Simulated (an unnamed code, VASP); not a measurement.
## BN (Qingsongite): VASP beside the unnamed code

One calculation is typed for both programs; each brings its own data sets and cutoff. How far apart do they land?

Program: the unnamed code. Level of theory: plane waves, with VASP 6.6.1 beside it; single point at PBE and band structure at PBE. Results are calculated unless marked as measured.

### 1. Starting point

Symmetry: F-43m, No. 216, cubic system. Conventional cell: a = 3.615 Å, b = 3.615 Å, c = 3.615 Å, α = 90.00°, β = 90.00°, γ = 90.00°. B has 4 N at 1.57 Å nearest. Nearest to N lie 4 B at 1.57 Å. Farther neighbours and most contacts between anions are not listed.

### 2. VASP: single point, PBE

With cell and atoms fixed, the geometry can't cause a difference; cores, projectors, grids and the points listed under the comparison can.

Lines of VASP's logs that name or quote its potential files are left out.

INCAR

```
SYSTEM = BN
PREC = Accurate
ENCUT = 520
EDIFF = 1E-06
NELM = 100
ISMEAR = -1
SIGMA = 0.05
LREAL = .FALSE.
ALGO = Normal
GGA = PE
NBANDS = 10
LORBIT = 11
LWAVE = .FALSE.
LCHARG = .FALSE.
KPAR = 2
ISIF = 2
```

POSCAR

```
BN
1.0
    0.0000000000      1.8075000000      1.8075000000
    1.8075000000      0.0000000000      1.8075000000
    1.8075000000      1.8075000000      0.0000000000
B N
1 1
Direct
    0.0000000000      0.0000000000      0.0000000000
    0.2500000000      0.2500000000      0.2500000000
```

KPOINTS

```
Automatic mesh
0
Gamma
13 13 13
0 0 0
```

The projector-augmented-wave data sets are B and N (PBE family, release 64).

Run with:

```
> mpirun -np 2 vasp_std
```

Numbers of over 12 decimals in the logs are rounded to 6 here.

The log of the run:

```text
[banner, memory and clock lines left out]
running    2 mpi-ranks, on    1 nodes
 distrk:  each k-point on    1 cores,    2 groups
 distr:  one band on    1 cores,    1 groups

 POSCAR found type information on POSCAR B N
 POSCAR found :  2 types and       2 ions
 LDA part: xc-table for (Slater+PW92), standard interpolation
 POSCAR, INCAR and KPOINTS ok, starting setup
 FFT: planning ... GRIDC
 FFT: planning ... GRID_SOFT
 FFT: planning ... GRID
 WAVECAR not read
 entering main loop
       N       E                     dE             d eps       ncg     rms          rms(c)
DAV:   1     0.914100683008E+01    0.91410E+01   -0.50900E+03  1744   0.793E+02
DAV:   2    -0.179562481827E+02   -0.27097E+02   -0.26178E+02  2012   0.168E+02
DAV:   3    -0.184142783742E+02   -0.45803E+00   -0.45748E+00  1952   0.197E+01
DAV:   4    -0.184149006814E+02   -0.62231E-03   -0.62230E-03  1830   0.756E-01
DAV:   5    -0.184149012913E+02   -0.60991E-06   -0.60978E-06  1918   0.243E-02    0.670E+00
DAV:   6    -0.175361852976E+02    0.87872E+00   -0.30321E+00  1788   0.109E+01    0.327E+00
DAV:   7    -0.174638931665E+02    0.72292E-01   -0.10265E-01  1840   0.282E+00    0.192E+00
DAV:   8    -0.174495221713E+02    0.14371E-01   -0.37450E-02  1896   0.150E+00    0.193E-01
DAV:   9    -0.174497109510E+02   -0.18878E-03   -0.91421E-04  1786   0.271E-01    0.808E-02
DAV:  10    -0.174497922081E+02   -0.81257E-04   -0.11939E-04  1876   0.998E-02    0.148E-02
DAV:  11    -0.174497973784E+02   -0.51703E-05   -0.10188E-05  1968   0.272E-02    0.104E-02
DAV:  12    -0.174497973369E+02    0.41571E-07   -0.18785E-06  1066   0.999E-03
   1 F= -.17449797E+02 E0= -.17449797E+02  d E =-.215659E-10
```

Parts of OUTCAR (step 2):

```text
ion  position               nearest neighbor table
   1  0.000  0.000  0.000-   2 1.57   2 1.57   2 1.57   2 1.57
   2  0.250  0.250  0.250-   1 1.57   1 1.57   1 1.57   1 1.57

  LATTYP: Found a face centered cubic cell.
 ALAT       =     3.6150000000

 Subroutine GETGRP returns: Found 24 space group operations
 (whereof 24 operations were pure point group operations)

The static configuration has the point symmetry T_d .

 Found     84 irreducible k-points:

   k-points           NKPTS =     84   k-points in BZ     NKDIM =     84   number of bands    NBANDS=     10

   dimension x,y,z NGX =    20 NGY =   20 NGZ =   20
   dimension x,y,z NGXF=    40 NGYF=   40 NGZF=   40

   ENCUT  =  520.0 eV  38.22 Ry    6.18 a.u.   4.75  4.75  4.75*2*pi/ulx,y,z

   NELECT =       8.0000    total number of electrons

 k-points in reciprocal lattice and weights: Automatic mesh
   0.00000000  0.00000000  0.00000000       0.000
   0.07692308  0.00000000  0.00000000       0.004
   0.15384615  0.00000000  0.00000000       0.004
   0.23076923  0.00000000  0.00000000       0.004
   0.30769231  0.00000000  0.00000000       0.004
   0.38461538  0.00000000  0.00000000       0.004
   0.46153846  0.00000000  0.00000000       0.004
   0.07692308  0.07692308  0.00000000       0.003
   0.15384615  0.07692308  0.00000000       0.011
[...]
-0.30769231  0.46153846  0.15384615       0.011
  -0.30769231  0.46153846  0.23076923       0.011

 average (electrostatic) potential at core
       1 -24.4738       2 -60.3942

 E-fermi :   8.3565

 k-point     1 :       0.0000    0.0000    0.0000
  band No.  band energies     occupation
      1     -12.8278      2.00000
      2       7.4029      2.00000
      3       7.4029      2.00000
      4       7.4029      2.00000
      5      16.2228      0.00000
      6      16.2228      0.00000
      7      16.2228      0.00000
      8      17.7523      0.00000
      9      32.1552      0.00000
    ...

 k-point     2 :       0.0769    0.0000    0.0000
  band No.  band energies     occupation
      1     -12.6837      2.00000
      2       6.6161      2.00000
      3       7.2476      2.00000
      4       7.2476      2.00000
      5      16.4086      0.00000
      6      16.4586      0.00000
      7      16.4586      0.00000
      8      18.2347      0.00000
      9      31.9818      0.00000
    ...

 k-point     3 :       0.1538    0.0000    0.0000
  band No.  band energies     occupation
      1     -12.2558      2.00000
      2       4.7530      2.00000
      3       6.8592      2.00000
      4       6.8592      2.00000
      5      16.7003      0.00000
      6      17.0278      0.00000
      7      17.0278      0.00000
      8      19.4212      0.00000
      9      31.4970      0.00000
    ...

  Total        0.2431283      0.2431283      0.2431283      0.0000000      0.0000000     -0.0000000
  in kB       32.9823138     32.9823138     32.9823138      0.0000000      0.0000000     -0.0000000
  external PRESSURE =      32.9823138 kB  Pullay stress =       0.0000000 kB

  energy-cutoff  :      520.00
  volume of cell :       11.81
      direct lattice vectors                 reciprocal lattice vectors
     0.000000000  1.807500000  1.807500000    -0.276625173  0.276625173  0.276625173
     1.807500000  0.000000000  1.807500000     0.276625173 -0.276625173  0.276625173
     1.807500000  1.807500000  0.000000000     0.276625173  0.276625173 -0.276625173

 POSITION                                       TOTAL-FORCE (eV/Angst)
 -----------------------------------------------------------------------------------
      0.00000      0.00000      0.00000         0.000000      0.000000      0.000000
      0.90375      0.90375      0.90375        -0.000000     -0.000000     -0.000000
 -----------------------------------------------------------------------------------
    total drift:                                0.000000      0.000000      0.000000

  FREE ENERGIE OF THE ION-ELECTRON SYSTEM (eV)
  ---------------------------------------------------
  free  energy   TOTEN  =       -17.4497973369 eV

  energy  without entropy=      -17.4497973368  energy(sigma->0) =      -17.44979734

 total charge
# of ion       s       p       d       tot
------------------------------------------
    1        0.678   1.360   0.000   2.038
    2        1.213   2.763   0.000   3.977
--------------------------------------------------
tot          1.891   4.123   0.000   6.014

[... 3 further parts left out ...]
```

At this level the cell is under a pressure of 3.3 GPa, so at these settings it is away from equilibrium.

### 3. The unnamed code: single point, PBE

The unnamed code runs on its default PAW (the set named soft_2) files.

The same cell, functional, mesh and smearing now go to the unnamed code, which takes its cutoff from its data sets.

input.yaml

```yaml
crystal:
  lattice:
    - [0.0, 1.8075, 1.8075]
    - [1.8075, 0.0, 1.8075]
    - [1.8075, 1.8075, 0.0]
  atoms:
    - { symbol: B, position: [0.0, 0.0, 0.0] }
    - { symbol: "N", position: [0.25, 0.25, 0.25] }
hamiltonian:
  xc: pbe
  pseudopotentials: { kind: paw }
kpoints:
  mp_grid: { grid: [13, 13, 13] }
scf:
  occupations: { method: fermi_dirac, width: 0.05 }
  n_extra_bands: 4
output:
  forces: true
  stress: true
  eigenvalues: true
  write_density: true
  write_potential: true
  elf: true
  volumetric_format: npy
```

Run with:

```
> dft run input.yaml --threads 2 --pin off --max-ram 4608MiB --backend cpu --events-out ev --progress --plain --runs-dir out
```

The log of the run:

```text
scf.n_extra_bands = 4 over 4 filled bands (N_el = 8.0): the run solves 8 bands
Engine: dft, aarch64-unknown-linux-gnu
Pseudopotentials: kind: paw
Pseudopotential: B, paw, valence charge 3, recommended cutoff 420 eV (normal), B.paw
Pseudopotential: N, paw, valence charge 5, recommended cutoff 420 eV (normal), N.paw
Functional definition: PBE
  parameter kappa = 0.804
  parameter beta = 0.066725
  exchange = pbe_x(kappa = kappa, mu = beta*pi^2/3)
  correlation = pbe_c(beta = beta)
Crystal: 2 atoms, lattice volume = 11.810 Å³
Basis set: ecut = 420 eV, 259 PW (Γ), exchange–correlation on 36×36×36 points (8 copies of the dense FFT grid, shifted against one another)
Bands: 8, of which v1, the nominal top of the filled ones, is band 4 counted from 1 (3 counted from 0)
Symmetry: 24 space group operations
Space group: F-43m (ITA 216), of the structure as read, at distance tolerance 2.3e-5 Å
k-points: 84 of 2197 (time reversal used)
Non-local potential: B, projectors of the file, l = 0: 2, l = 1: 2, l = 2: 1
Non-local potential: N, projectors of the file, l = 0: 2, l = 1: 2, l = 2: 1
PAW form: soft (Blöchl's): semilocal exchange-correlation on the pseudo side does not see the compensation charge
PAW one-centre angular grid: B, 110 points (default); XC on 64 Gauss nodes
PAW one-centre angular grid: N, 110 points (default); XC on 64 Gauss nodes
Initial density: superposition of atomic densities (neutral atoms: chi_scale 0, normalization atom), corrected by the library's trained network
Initial wavefunctions: pseudopotential atomic-orbital guess
Functional: x = pbe(κ = 0.804, μ = 0.219515), c = pbe(β = 0.066725)
SCF iter   1: F=—  HF=-542.274761 eV  |F-HF|=—  |Δ(HF+E_count)|=         —  Δρ=1.55e-3  dr2=1.41e-4  ethr=1.77e-3  ⟨swp⟩=4.4  Hψ=4268  notcnv=0
preconditioner: auto → none  [insulator: Δε(μ)=4.549 eV  Ē_g=20.012 eV  σ=0.050 eV  W_gap=1.00  n_scr=0 (ndim 8)  ℏωp=30.6 eV  f_vac=0.000  D(μ)=0.00/eV (n_scr^D=0)  ε∞_Penn≈3.3]
SCF iter   2: F=—  HF=-542.274896 eV  |F-HF|=—  |Δ(HF+E_count)|=   1.36e-4  Δρ=8.20e-4  dr2=2.22e-5  ethr=1.76e-6  ⟨swp⟩=2.0  Hψ=1679  notcnv=0
SCF iter   3: F=—  HF=-542.274944 eV  |F-HF|=—  |Δ(HF+E_count)|=   4.79e-5  Δρ=3.56e-4  dr2=5.44e-6  ethr=2.78e-7  ⟨swp⟩=2.2  Hψ=982  notcnv=0
iter 4 did not close the SCF: its close was put off for the readings that it lacked (scf_convergence_deferred on its scf_iter line)
SCF iter   4: F=-542.274958 eV  HF=-542.274958 eV  |F-HF|=1.61e-8  |Δ(HF+E_count)|=   1.40e-5  Δρ=2.45e-5  dr2=2.14e-8  ethr=6.80e-8  ⟨swp⟩=2.3  Hψ=978  notcnv=0
iter 5 did not close the SCF: its close was put off for the readings that it lacked (scf_convergence_deferred on its scf_iter line)
SCF iter   5: F=-542.274958 eV  HF=-542.274958 eV  |F-HF|=5.26e-9  |Δ(HF+E_count)|=   1.51e-8  Δρ=1.00e-5  dr2=3.05e-9  ethr=2.68e-10  ⟨swp⟩=1.6  Hψ=743  notcnv=0
SCF iter   6: F=-542.274958 eV  HF=-542.274958 eV  |F-HF|=9.55e-12  |Δ(HF+E_count)|=   5.88e-9  Δρ=9.50e-7  dr2=3.87e-11  ethr=3.81e-11  ⟨swp⟩=4.4  Hψ=3013  notcnv=0
SCF 1 converged in 6 iterations: F = -542.274958 eV  dr2 = 3.87e-11
  greatest PAW one-centre occupation: 0.787 electrons in one spin orbital (limit 2), on the N atom at site 1 (counted from 0), in its partial waves of l = 0
SCF converged after 6 iterations
Free energy (F): -542.274958 eV
Harris-Foulkes:  -542.274958 eV  (|F-HF|=9.55e-12)
Internal energy: -542.274958 eV  (E = F + TS)
E sigma→0 (E₀):  -542.274958 eV
Fermi energy:    13.444467 eV
--- Per-component energies (eV) ---
  E_band       = 26.442938
  E_kinetic    = 185.617632
  E_local      = -175.300721  (includes V_loc(G=0)·N_el)
  E_nonlocal   = 56.584017
  E_hartree    = 49.108417
  E_xc         = -93.447505
  E_vxc        = -116.231574  (∫ρ·V_xc dr)
  E_paw        = -206.452252  (= ΣΔE_a)
  E_vpaw       = -22.443342  (= ΣTr[D̂ρ^β])
  E_aug_tail   = 0.000103  (compensation charges beyond the density's cutoff)
  E_ewald      = -358.384650
  E_smearing   = -0.000000  (= −TS)
  E_closure    = 0.000000  (closes the sum)
  Σ components = -542.274958   (vs F -542.274958, Δ=0.00e0)
--- Forces (eV/Å), atoms counted from 1 ---
  atom   1  B      0.00000000     0.00000000    -0.00000000
  atom   2  N     -0.00000000     0.00000000     0.00000000
  max |Σ_I F_I| component: 5.46e-16 eV/Å
--- Stress (GPa, compression-positive) ---
        3.025356      -0.000000      -0.000000
        0.000000       3.025356       0.000000
       -0.000000       0.000000       3.025356
  P = ⅓ Tr σ = 3.0254 GPa (30.254 kbar)
--- Band table (eV; the first three rows and the last of 84) ---
  k-point 0: bands = ["-9.0521", "11.1795", "11.1795", "11.1795", "20.0104", "20.0104", "20.0104", "21.5014"]
  k-point 1: bands = ["-8.9079", "10.3940", "11.0249", "11.0249", "20.1917", "20.2458", "20.2458", "21.9885"]
  k-point 2: bands = ["-8.4799", "8.5317", "10.6372", "10.6372", "20.4767", "20.8141", "20.8141", "23.1828"]
  k-point 83: bands = ["-3.2468", "3.3521", "4.2346", "5.1343", "20.6561", "24.1910", "25.3138", "26.7150"]
```

The job ended after 1.5 s (2 threads of Arm Neoverse N1, shared host; peak memory 0.24 GiB).

Reading the cycles: dr2 is the Hartree energy of the density residual (eV), the measure of convergence; HF is the Harris–Foulkes estimate of the energy, which meets the free energy F at convergence.

The run ends at a pressure of 3.03 GPa.

### 4. Side by side

Known differences besides the PAW data sets themselves: the cutoff is 420 eV in the unnamed code and 520 eV in VASP; VASP leaves aspherical gradient terms in its spheres out (LASPH is not set), the unnamed code keeps them. Total energies have different zeros and are not compared.

Compared:

```csv
quantity,unnamed code,VASP,difference
pressure (GPa),3.03,3.30,-0.27
gap on the k mesh (eV),4.546,4.534,+0.012
```

The unnamed code's pressure holds a Pulay correction of 1.06 GPa; VASP's holds none.

### 5. VASP: band structure, PBE

The same path points are solved in both programs, so levels can be compared one by one.

Changes to INCAR since step 2:

```diff
@@ -10,3 +10,3 @@
 GGA = PE
-NBANDS = 10
+NBANDS = 16
 LORBIT = 11
@@ -15,2 +15 @@
 KPAR = 2
-ISIF = 2
```

POSCAR

```
BN
1.0
    0.0000000000      1.8075000000      1.8075000000
    1.8075000000      0.0000000000      1.8075000000
    1.8075000000      1.8075000000      0.0000000000
B N
1 1
Direct
   -0.0200130000     -0.0259300000      0.0000140000
    0.3017560000      0.2761130000      0.2013820000
```

KPOINTS

```
Automatic mesh
0
Gamma
11 11 11
0 0 0
```

KPOINTS_OPT

```
Line mode
16
Line-mode
Reciprocal
  0.00000000   0.00000000   0.00000000 GAMMA
  0.50000000   0.00000000   0.50000000 X

  0.50000000   0.00000000   0.50000000 X
  0.50000000   0.25000000   0.75000000 W

  0.50000000   0.25000000   0.75000000 W
  0.37500000   0.37500000   0.75000000 K

  0.37500000   0.37500000   0.75000000 K
  0.00000000   0.00000000   0.00000000 GAMMA

  0.00000000   0.00000000   0.00000000 GAMMA
  0.50000000   0.50000000   0.50000000 L

  0.50000000   0.50000000   0.50000000 L
  0.62500000   0.25000000   0.62500000 U

  0.62500000   0.25000000   0.62500000 U
  0.50000000   0.25000000   0.75000000 W

  0.50000000   0.25000000   0.75000000 W
  0.50000000   0.50000000   0.50000000 L

  0.50000000   0.50000000   0.50000000 L
  0.37500000   0.37500000   0.75000000 K

  0.62500000   0.25000000   0.62500000 U
  0.50000000   0.00000000   0.50000000 X
```

Run with:

```
> mpirun -np 2 vasp_std
```

The log of the run:

```text
[... set-up lines as in an earlier step ...]
 entering main loop
       N       E                     dE             d eps       ncg     rms          rms(c)
DAV:   1     0.136800081448E+02    0.13680E+02   -0.44944E+03 21736   0.489E+02
DAV:   2    -0.175412573099E+02   -0.31221E+02   -0.30319E+02 28752   0.138E+02
DAV:   3    -0.179961297322E+02   -0.45487E+00   -0.45470E+00 23672   0.137E+01
DAV:   4    -0.179964170272E+02   -0.28729E-03   -0.28729E-03 28320   0.397E-01
[...]
DAV:  10    -0.168558608103E+02   -0.87227E-04   -0.17263E-04 25872   0.815E-02    0.177E-02
DAV:  11    -0.168558656317E+02   -0.48214E-05   -0.83179E-06 27392   0.187E-02    0.116E-02
DAV:  12    -0.168558659496E+02   -0.31784E-06   -0.10386E-06 18392   0.574E-03
   1 F= -.16855866E+02 E0= -.16855866E+02  d E =-.485481E-10
 Start KPOINTS_OPT (optional k-point list driver)
k-point batch [1-160\160]
       N       E                     dE             ncg
DAV:   1     0.901237500602E+04   -0.56488E+05     5192
DAV:   2     0.402173810615E+04   -0.49906E+04     6792
DAV:   3     0.395038751654E+04   -0.71351E+02     6120
DAV:   4     0.395034802884E+04   -0.39488E-01     6680
DAV:   5     0.395034800760E+04   -0.21239E-04     6136
DAV:   6     0.395034800758E+04   -0.17004E-07     5352
```

Hardware: 2 MPI ranks of AMD EPYC 7R43 (Zen 3), shared host.

(Part 1 of 2 ends here.)

[Lines on the potential files, build, host, timing and source positions are cut from VASP's logs without a mark.]

[Logs are printed without paths, hosts, clocks, repeated set-up lines and the standing remarks that a program may print on its own settings, such as how far it seeks lower states.]

[Hosts, paths, dates, database ids (printed as entryN), source tags and the programs' standing remarks are cut or masked in the printed files.]
